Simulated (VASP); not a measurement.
The cell holds one W (bcc) (100) slab, with vacuum along c, ions free to move until forces fall under 0.03 eV/Å, no reconstruction beyond this cell, dipole correction on.

Data:

```xyz
6
Lattice="3.1872 0.0000 0.0000 0.0000 3.1872 0.0000 0.0000 0.0000 24.6906" Properties=species:S:1:pos:R:3 pbc="T T T"
W      1.5936     0.0000     8.5265
W      0.0000     1.5936     9.9276
W      1.5936     0.0000    11.5706
W      0.0000     1.5936    13.1200
W      1.5936     0.0000    14.7630
W      0.0000     1.5936    16.1640
```

Calculation: PBE GGA, VASP's PBE PAW potentials (set 64) (plane waves; VASP 6.6.1). Numerical set-up: 400 eV cut-off, 9×9×1 Γ-centred mesh, first-order Methfessel-Paxton smearing of 0.10 eV, potentials W_sv.

Slab and bulk use different k-meshes, so the surface energy is good to a few per cent at best. Unless said otherwise, spin-orbit coupling is left out, though it shifts the bands of the heavy elements here.

### Question
Predict its surface energy, work function, band gap (on the k-mesh).

### Answer

The surface energy is 3.98 J/m^2. The work function comes out as 4.22 eV. The band gap (on the k-mesh) is none (metal, semimetal or under 0.01 eV).

Measured: work function 4.65 eV (computed value off by -0.43 eV), as given by Richard Tran et al., Surface Science (2019), arXiv:1902.07811.

The cell is a thin slab with vacuum, built from W (bcc): (100) face.
